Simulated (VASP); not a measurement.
Input of a VASP 6.6.1 run:

Contents of INCAR:

```
SYSTEM = ZrTi
PREC = Accurate
ENCUT = 520
EDIFF = 1E-6
ISMEAR = 0
SIGMA = 0.1
LREAL = .False.
LASPH = .True.
NELM = 100
ALGO = Normal
ISIF = 2
LWAVE = .False.
LCHARG = .False.
GGA = PS
NBANDS = 19
```

KPOINTS

```
Automatic mesh
0
Gamma
  14 14 10
  0 0 0
```

Contents of POSCAR:

```
ZrTi
1.0
    3.0621174109      0.0000000000      0.0000000000
    0.0000000000      3.0621174109      0.0000000000
    0.0000000000      0.0000000000      4.1543041775
Zr Ti
1 1
Direct
    0.5000000000      0.5000000000      0.5000000000
    0.0000000000      0.0000000000      0.0000000000
```

Potentials or basis: VASP PAW PBE potentials, release 64 (Zr_sv, Ti_sv).

The run is started by

```bash
$ cat potpaw_PBE.64/Zr_sv/POTCAR potpaw_PBE.64/Ti_sv/POTCAR > POTCAR
$ mpirun -np 1 vasp_std > vasp.out
```

**Question.** What does it give for the band gap on the k mesh?

**Answer.** Zero (bands 12 and 13 overlap by 1.39 eV).

**Question.** What does it give for the pressure?

**Answer.** 0.0 GPa.

Stress tensor (GPa, compression positive):
```
 0.01  0.00  0.00
 0.00  0.01  0.00
 0.00  0.00 -0.08
```

Caveat: the PAW data sets were made with another functional, which shifts forces and pressure a little.

Cost: the PBEsol single point behind this (2 atoms in its input) needed 80 s of wall time on one MPI rank of Intel Xeon Platinum 8488C (Sapphire Rapids). The host was shared with other jobs, which can slow a run.
